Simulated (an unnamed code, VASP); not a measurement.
# CdCo3N in two plane-wave programs, part 2 of 3

Wanted: the spread between two codes on one cell, functional and k mesh. The cell is taken from a series of runs on this material, whose earlier steps may have relaxed, scaled, displaced or heated it; both programs get it as it stands.

VASP 6.6.1 and the unnamed code.

So far: Starting point; the unnamed code: relaxation of cell and atoms, PBEsol, pair 1.

**3. VASP: relaxation of cell and atoms, PBEsol, pair 1**

Level of this step: PBEsol, spin-polarised from a ferromagnetic start; plane waves and PAW (Cd, Co, N) (VASP).

The same cell, functional, mesh and smearing now go to VASP, with its own data sets.

Lines of VASP's logs that name or quote its potential files are left out.

Contents of INCAR:

```
SYSTEM = CdCo3N
PREC = Accurate
ENCUT = 600
EDIFF = 1E-07
NELM = 200
ISMEAR = 0
SIGMA = 0.15
LREAL = .FALSE.
ALGO = Normal
GGA = PS
NBANDS = 32
ISPIN = 2
MAGMOM = -0.04 0.96 0.96 0.96 0.07
LASPH = .TRUE.
LMAXMIX = 4
LORBIT = 11
LWAVE = .FALSE.
LCHARG = .FALSE.
ISIF = 3
IBRION = 2
NSW = 80
EDIFFG = -0.005
GGA_COMPAT = .FALSE.
NELMIN = 4
KPAR = 2
```

Contents of POSCAR:

```
CdCo3N
1.0
    3.7838490000      0.0000000000      0.0000000000
    0.0000000000      3.7838490000      0.0000000000
    0.0000000000      0.0000000000      3.7838490000
Cd Co N
1 3 1
Direct
    0.0000000000      0.0000000000      0.0000000000
    0.0000000000      0.5000000000      0.5000000000
    0.5000000000      0.0000000000      0.5000000000
    0.5000000000      0.5000000000      0.0000000000
    0.5000000000      0.5000000000      0.5000000000
```

Contents of KPOINTS:

```
Automatic mesh
0
Gamma
12 12 12
0 0 0
```

Potentials, in the order of the species: Cd, Co and N (PBE family, release 64).

Command:

```bash
$ mpirun -np 2 vasp_std
```

Numbers of over 12 decimals in the logs are rounded to 6 here.

The program printed:

```text
[banner, memory and clock lines left out]
running    2 mpi-ranks, on    1 nodes
 distrk:  each k-point on    1 cores,    2 groups
 distr:  one band on    1 cores,    1 groups

 POSCAR found type information on POSCAR CdCoN
 POSCAR found :  3 types and       5 ions
|                                                                             |
|               ----> ADVICE to this user running VASP <----                  |
|                                                                             |
|     You enforced a specific xc type in the INCAR file but a different       |
|     [... a line on the potential file left out ...]
|     I HOPE YOU KNOW WHAT YOU ARE DOING!                                     |
|                                                                             |

 LDA part: xc-table for (Slater+PW92), standard interpolation
 POSCAR, INCAR and KPOINTS ok, starting setup
 FFT: planning ... GRIDC
 FFT: planning ... GRID_SOFT
 FFT: planning ... GRID
 WAVECAR not read
 entering main loop
       N       E                     dE             d eps       ncg     rms          rms(c)
DAV:   1     0.390105657284E+03    0.39011E+03   -0.22504E+04 10968   0.194E+03
DAV:   2    -0.411302481339E+01   -0.39422E+03   -0.36716E+03 10856   0.408E+02
DAV:   3    -0.373832681050E+02   -0.33270E+02   -0.31613E+02 12496   0.141E+02
DAV:   4    -0.382910205690E+02   -0.90775E+00   -0.90505E+00 11776   0.236E+01
DAV:   5    -0.383118724836E+02   -0.20852E-01   -0.20850E-01 14480   0.318E+00    0.264E+01
DAV:   6    -0.367465511147E+02    0.15653E+01   -0.34291E+01 14112   0.863E+01    0.168E+01
DAV:   7    -0.334583580640E+02    0.32882E+01   -0.14510E+01 13072   0.648E+01    0.103E+01
DAV:   8    -0.333564217886E+02    0.10194E+00   -0.10571E+00 13016   0.100E+01    0.413E+00
DAV:   9    -0.333314193257E+02    0.25002E-01   -0.86091E-02 16856   0.340E+00    0.150E+00
DAV:  10    -0.333342097493E+02   -0.27904E-02   -0.27253E-02 13568   0.138E+00    0.605E-01
DAV:  11    -0.333338554337E+02    0.35432E-03   -0.47814E-03 14880   0.620E-01    0.255E-01
DAV:  12    -0.333338278821E+02    0.27552E-04   -0.93175E-04 13872   0.245E-01    0.103E-01
DAV:  13    -0.333338194721E+02    0.84101E-05   -0.10009E-04 13024   0.990E-02    0.554E-02
DAV:  14    -0.333338180090E+02    0.14631E-05   -0.60584E-06 13936   0.252E-02    0.166E-02
DAV:  15    -0.333338181849E+02   -0.17594E-06   -0.13642E-06 12280   0.117E-02    0.687E-03
DAV:  16    -0.333338180176E+02    0.16732E-06   -0.35709E-07 10544   0.723E-03    0.293E-03
DAV:  17    -0.333338179376E+02    0.80026E-07   -0.18232E-07  8704   0.341E-03
   1 F= -.33333818E+02 E0= -.33307752E+02  d E =-.333338E+02  mag=     3.0095
 curvature:   0.00 expect dE= 0.000E+00 dE for cont linesearch  0.000E+00
 trial: gam= 0.00000 g(F)=  0.000E+00 g(S)=  0.617E-03 ort = 0.000E+00 (trialstep = 0.100E+01)
 search vector abs. value=  0.617E-03
 bond charge predicted
       N       E                     dE             d eps       ncg     rms          rms(c)
DAV:   1    -0.333423775364E+02   -0.85595E-02   -0.13195E-01 10880   0.434E+00    0.719E-01
DAV:   2    -0.333374306960E+02    0.49468E-02   -0.42214E-02 11480   0.307E+00    0.451E-01
DAV:   3    -0.333341842763E+02    0.32464E-02   -0.10897E-02 12752   0.183E+00    0.272E-01
DAV:   4    -0.333338914452E+02    0.29283E-03   -0.74569E-04 13808   0.284E-01    0.140E-01
DAV:   5    -0.333337841750E+02    0.10727E-03   -0.77020E-05 16472   0.126E-01    0.665E-02
DAV:   6    -0.333337700933E+02    0.14082E-04   -0.17278E-05 11024   0.338E-02    0.165E-02
DAV:   7    -0.333337679532E+02    0.21401E-05   -0.54866E-06 15928   0.192E-02    0.582E-03
DAV:   8    -0.333337681316E+02   -0.17846E-06   -0.60340E-07 13584   0.826E-03    0.334E-03
DAV:   9    -0.333337683177E+02   -0.18609E-06   -0.60569E-08  7016   0.333E-03    0.697E-04
DAV:  10    -0.333337683540E+02   -0.36259E-07   -0.30624E-08  5712   0.222E-03
   2 F= -.33333768E+02 E0= -.33307616E+02  d E =0.495836E-04  mag=     3.0308
 trial-energy change:    0.000050  1 .order    0.000045   -0.000617    0.000707
 step:   0.4608(harm=  0.4662)  dis= 0.00000  next Energy=   -33.333960 (dE=-0.142E-03)
 bond charge predicted
       N       E                     dE             d eps       ncg     rms          rms(c)
DAV:   1    -0.333364522025E+02   -0.26839E-02   -0.38266E-02 10832   0.233E+00    0.388E-01
DAV:   2    -0.333350005486E+02    0.14517E-02   -0.12171E-02 11448   0.165E+00    0.242E-01
DAV:   3    -0.333340728739E+02    0.92767E-03   -0.31521E-03 12688   0.992E-01    0.146E-01
DAV:   4    -0.333339901248E+02    0.82749E-04   -0.22083E-04 13824   0.155E-01    0.738E-02
DAV:   5    -0.333339620537E+02    0.28071E-04   -0.22660E-05 16480   0.682E-02    0.353E-02
DAV:   6    -0.333339593318E+02    0.27219E-05   -0.50730E-06 11048   0.182E-02    0.882E-03
DAV:   7    -0.333339592109E+02    0.12097E-06   -0.15834E-06 15840   0.104E-02    0.308E-03
DAV:   8    -0.333339590202E+02    0.19063E-06   -0.15558E-07  8448   0.437E-03    0.181E-03
DAV:   9    -0.333339589352E+02    0.85055E-07   -0.28925E-08  5704   0.209E-03
   3 F= -.33333959E+02 E0= -.33307854E+02  d E =-.140998E-03  mag=     3.0195
 curvature:  -0.23 expect dE=-0.112E-09 dE for cont linesearch -0.112E-09
 trial: gam=-0.00088 g(F)=  0.809E-67 g(S)=  0.481E-09 ort = 0.545E-06 (trialstep = 0.892E+00)
 search vector abs. value=  0.100E-09
 reached required accuracy - stopping structural energy minimisation
```

OUTCAR, selected parts (step 3):

```text
ion  position               nearest neighbor table
   1  0.000  0.000  0.000-   2 2.68   3 2.68   4 2.68   2 2.68   3 2.68   2 2.68   4 2.68   2 2.68
                             3 2.68   4 2.68   3 2.68   4 2.68
   2  0.000  0.500  0.500-   5 1.89   5 1.89   4 2.68   1 2.68   1 2.68   4 2.68   1 2.68   3 2.68
                             1 2.68   3 2.68   4 2.68   3 2.68   4 2.68   3 2.68
   3  0.500  0.000  0.500-   5 1.89   5 1.89   4 2.68   1 2.68   1 2.68   4 2.68   2 2.68   4 2.68
                             2 2.68   4 2.68   1 2.68   2 2.68   1 2.68   2 2.68
   4  0.500  0.500  0.000-   5 1.89   5 1.89   3 2.68   1 2.68   2 2.68   3 2.68   2 2.68   1 2.68
                             3 2.68   3 2.68   1 2.68   2 2.68   2 2.68   1 2.68
   5  0.500  0.500  0.500-   2 1.89   3 1.89   4 1.89   4 1.89   3 1.89   2 1.89

  LATTYP: Found a simple cubic cell.
 ALAT       =     3.7838490000

 Subroutine GETGRP returns: Found 48 space group operations
 (whereof 48 operations were pure point group operations)

The static configuration has the point symmetry O_h .

 Found     84 irreducible k-points:

   k-points           NKPTS =     84   k-points in BZ     NKDIM =     84   number of bands    NBANDS=     32

   dimension x,y,z NGX =    30 NGY =   30 NGZ =   30
   dimension x,y,z NGXF=    60 NGYF=   60 NGZF=   60

   ENCUT  =  600.0 eV  44.10 Ry    6.64 a.u.   7.56  7.56  7.56*2*pi/ulx,y,z

   NELECT =      44.0000    total number of electrons

 k-points in reciprocal lattice and weights: Automatic mesh
   0.00000000  0.00000000  0.00000000       0.001
   0.08333333  0.00000000  0.00000000       0.003
   0.16666667  0.00000000  0.00000000       0.003
   0.25000000  0.00000000  0.00000000       0.003
   0.33333333  0.00000000  0.00000000       0.003
   0.41666667  0.00000000  0.00000000       0.003
   0.50000000  0.00000000  0.00000000       0.002
   0.08333333  0.08333333  0.00000000       0.007
   0.16666667  0.08333333  0.00000000       0.014
[...]
0.50000000  0.50000000  0.41666667       0.003
   0.50000000  0.50000000  0.50000000       0.001

 average (electrostatic) potential at core
       1 -33.1337       2 -79.8260       3 -79.8260       4 -79.8260       5 -62.0352

 E-fermi :   8.4209

 spin component 1
 k-point     1 :       0.0000    0.0000    0.0000
  band No.  band energies     occupation
    ...
     20       7.3903      1.00000
     21       7.6192      1.00000
     22       7.6192      1.00000
     23       7.6192      1.00000
     24       7.9066      1.00000
     25      10.2472      0.00000
     26      12.3986      0.00000
     27      12.3986      0.00000
     28      12.3986      0.00000
     29      15.1370      0.00000
    ...

 k-point     2 :       0.0833    0.0000    0.0000
  band No.  band energies     occupation
    ...
     20       7.3836      1.00000
     21       7.6193      1.00000
     22       7.6235      1.00000
     23       7.6235      1.00000
     24       7.8788      1.00000
     25      10.2922      0.00000
     26      12.0390      0.00000
     27      12.5055      0.00000
     28      12.5055      0.00000
     29      15.1569      0.00000
    ...

 k-point     3 :       0.1667    0.0000    0.0000
  band No.  band energies     occupation
    ...
     20       7.3654      1.00000
     21       7.6195      1.00000
     22       7.6373      1.00000
     23       7.6373      1.00000
     24       7.7973      1.00000
     25      10.4247      0.00000
     26      11.4180      0.00000
     27      12.7966      0.00000
     28      12.7966      0.00000
     29      15.2195      0.00000
    ...

 k-point     4 :       0.2500    0.0000    0.0000
  band No.  band energies     occupation
    ...
     20       7.3407      1.00000
     21       7.6197      1.00000
     22       7.6619      1.00000
     23       7.6620      1.00000
     24       7.6690      1.00000
     25      10.5845      0.00000
     26      10.9857      0.00000
     27      13.1981      0.00000
     28      13.1981      0.00000
     29      15.3334      0.00000
    ...

 k-point     5 :       0.3333    0.0000    0.0000
  band No.  band energies     occupation
    ...
     20       7.3162      1.00000
     21       7.5112      1.00000
     22       7.6200      1.00000
     23       7.6945      1.00000
     24       7.6945      1.00000
     25      10.5400      0.00000
     26      10.9755      0.00000
     27      13.6155      0.00000
     28      13.6155      0.00000
     29      15.5112      0.00000
    ...

 k-point     6 :       0.4167    0.0000    0.0000
  band No.  band energies     occupation
    ...
     20       7.2985      1.00000
     21       7.3633      1.00000
     22       7.6202      1.00000
     23       7.7243      1.00000
     24       7.7243      1.00000
     25      10.4419      0.00000
     26      11.1039      0.00000
     27      13.9411      0.00000
     28      13.9411      0.00000
     29      15.7606      0.00000
    ...

  Total        0.0001289      0.0001289      0.0001289      0.0000000      0.0000000     -0.0000000
  in kB        0.0038061      0.0038061      0.0038061      0.0000000      0.0000000     -0.0000000
  external PRESSURE =       0.0038061 kB  Pullay stress =       0.0000000 kB

  energy-cutoff  :      600.00
  volume of cell :       54.28
      direct lattice vectors                 reciprocal lattice vectors
     3.786305996 -0.000000000  0.000000000     0.264109663 -0.000000000 -0.000000000
     0.000000000  3.786305996 -0.000000000     0.000000000  0.264109663  0.000000000
     0.000000000 -0.000000000  3.786305996    -0.000000000  0.000000000  0.264109663

 POSITION                                       TOTAL-FORCE (eV/Angst)
 -----------------------------------------------------------------------------------
      0.00000      0.00000      0.00000        -0.000000      0.000000      0.000000
      0.00000      1.89315      1.89315         0.000000     -0.000000      0.000000
      1.89315     -0.00000      1.89315         0.000000     -0.000000      0.000000
      1.89315      1.89315      0.00000        -0.000000      0.000000      0.000000
      1.89315      1.89315      1.89315        -0.000000      0.000000      0.000000
 -----------------------------------------------------------------------------------
    total drift:                                0.000000      0.000000     -0.000000

  FREE ENERGIE OF THE ION-ELECTRON SYSTEM (eV)
  ---------------------------------------------------
  free  energy   TOTEN  =       -33.3339589352 eV

  energy  without entropy=      -33.2817500030  energy(sigma->0) =      -33.30785447

 reached required accuracy - stopping structural energy minimisation

 total charge
# of ion       s       p       d       tot
------------------------------------------
    1        0.536   0.489   9.499  10.523
    2        0.404   0.542   7.449   8.395
    3        0.404   0.542   7.449   8.395
    4        0.404   0.542   7.449   8.395
    5        1.227   2.477   0.000   3.704
--------------------------------------------------
tot          2.976   4.592  31.846  39.413

 magnetization (x)
# of ion       s       p       d       tot
------------------------------------------
    1       -0.014  -0.023  -0.009  -0.046
    2        0.005  -0.002   1.013   1.017
    3        0.005  -0.002   1.013   1.017
    4        0.005  -0.002   1.013   1.017
    5        0.000   0.068   0.000   0.068
--------------------------------------------------
tot          0.001   0.039   3.032   3.072

[... 6 further parts left out ...]
```

The magnetic state follows from one typed start and may not be the lowest.

**4. Comparison**

Known differences besides the potentials themselves: VASP starts from the moments at which the unnamed code ended; the data sets hold 76 valence electrons in the unnamed code (on its PAW soft_1 files) and 44 in VASP; the cutoff is 420 eV in the unnamed code and 600 eV in VASP; the unnamed code makes its cores anew for this functional, VASP keeps those of its PBE data sets; the unnamed code adds a Pulay correction to the stress that steers its cell, VASP none; site moments are counted in spheres of each program's own size. Total energies have different zeros and are not compared.

Both answers:

```
                                         quantity  unnamed  VASP  difference
                                      volume (Å³)   54.18  54.28     -0.19 %
edge a after relaxation, in the typed setting (Å)   3.784  3.786     -0.07 %
                                total moment (μB)    3.02   3.02        0.00
                               moment on Co2 (μB)    0.96   1.02       -0.05
                               moment on Co3 (μB)    0.96   1.02       -0.05
                               moment on Co4 (μB)    0.96   1.02       -0.05
                                moment on N5 (μB)    0.07   0.07        0.00
```

**5. The unnamed code: relaxation of cell and atoms, PBEsol, pair 2**

The relaxed volume is the usual yardstick between codes: in a stiff, nearly cubic crystal its relative difference is about their pressure difference at one cell divided by the bulk modulus.

The cell is taken from a series of runs on this material, whose earlier steps may have relaxed, scaled, displaced or heated it; both programs get it as it stands.

Contents of input.yaml:

```yaml
crystal:
  lattice:
    - [3.7815138264, 0.0, 0.0]
    - [0.0, 3.7815138264, 0.0]
    - [0.0, 0.0, 3.7815138264]
  atoms:
    - { symbol: Cd, position: [0.0, 0.0, 0.0] }
    - { symbol: Co, position: [0.0, 0.5, 0.5], spin: 1.05 }
    - { symbol: Co, position: [0.5, 0.0, 0.5], spin: 1.05 }
    - { symbol: Co, position: [0.5, 0.5, 0.0], spin: 1.05 }
    - { symbol: "N", position: [0.5, 0.5, 0.5] }
kpoints:
  mp_grid: { grid: [10, 10, 10] }
hamiltonian:
  xc: pbesol
  pseudopotentials: { kind: paw, paw: { folder: soft_1 }, xc_functional: pbe }
scf:
  occupations: { method: gaussian, width: 0.1 }
output:
  forces: true
  stress: true
  eigenvalues: true
  populations: true
magnetization:
  spin_polarized: true
relax:
  adjacent_minimum: "off"
  f_tol: 0.005
  max_steps: 80
  cell: { stress_tol: 0.05 }
```

Command:

```bash
$ dft run input.yaml --threads 4 --pin off --max-ram 10240MiB --backend cpu --events-out ev --progress --plain --runs-dir out
```

The program printed:

```text
[...]
Crystal: 5 atoms, lattice volume = 54.075 Å³
Basis set: ecut = 420 eV, 1021 PW (Γ), exchange–correlation on 54×54×54 points (8 copies of the dense FFT grid, shifted against one another)
Bands: 48, of which v1, the nominal top of the filled ones, is band 38 counted from 1 (37 counted from 0)
Symmetry: 48 space group operations
[...]
- { symbol: Co, position: [0.5, 0, 0.5] }
    - { symbol: Co, position: [0.5, 0.5, 0] }
    - { symbol: N, position: [0.5, 0.5, 0.5] }
--- Löwdin populations: 5 sites ---
  site symbol       q [e]    m [muB]
     0     Cd     19.0503    -0.0270
     1     Co     16.6779     1.0230
     2     Co     16.6779     1.0230
     3     Co     16.6779     1.0230
     4      N      5.9037     0.1070
  spilling = 0.013319 (of n_electrons = 76.000000)
[key lines of the parts left out:]
SCF converged after 8 iterations
Magnetization: 3.0443 μB (39.5222 up, 36.4778 down)
Free energy (F): -23841.871002 eV
Fermi energy:    18.553480 eV
P = ⅓ Tr σ = -0.0000 GPa (-0.000 kbar)
```

Run time: 24 s. Hardware: 4 threads of Arm Neoverse V2, shared host; peak memory 0.54 GiB.

[end of part 2 of 3]

[Lines on the potential files, build, host, timing and source positions are cut from VASP's logs without a mark.]

[Logs are printed without paths, hosts, clocks, repeated set-up lines and the standing remarks that a program may print on its own settings, such as how far it seeks lower states.]

[Hosts, paths, dates, database ids (printed as entryN), source tags and the programs' standing remarks are cut or masked in the printed files.]

[VASP runs that did not converge can be left out without a line of their own.]
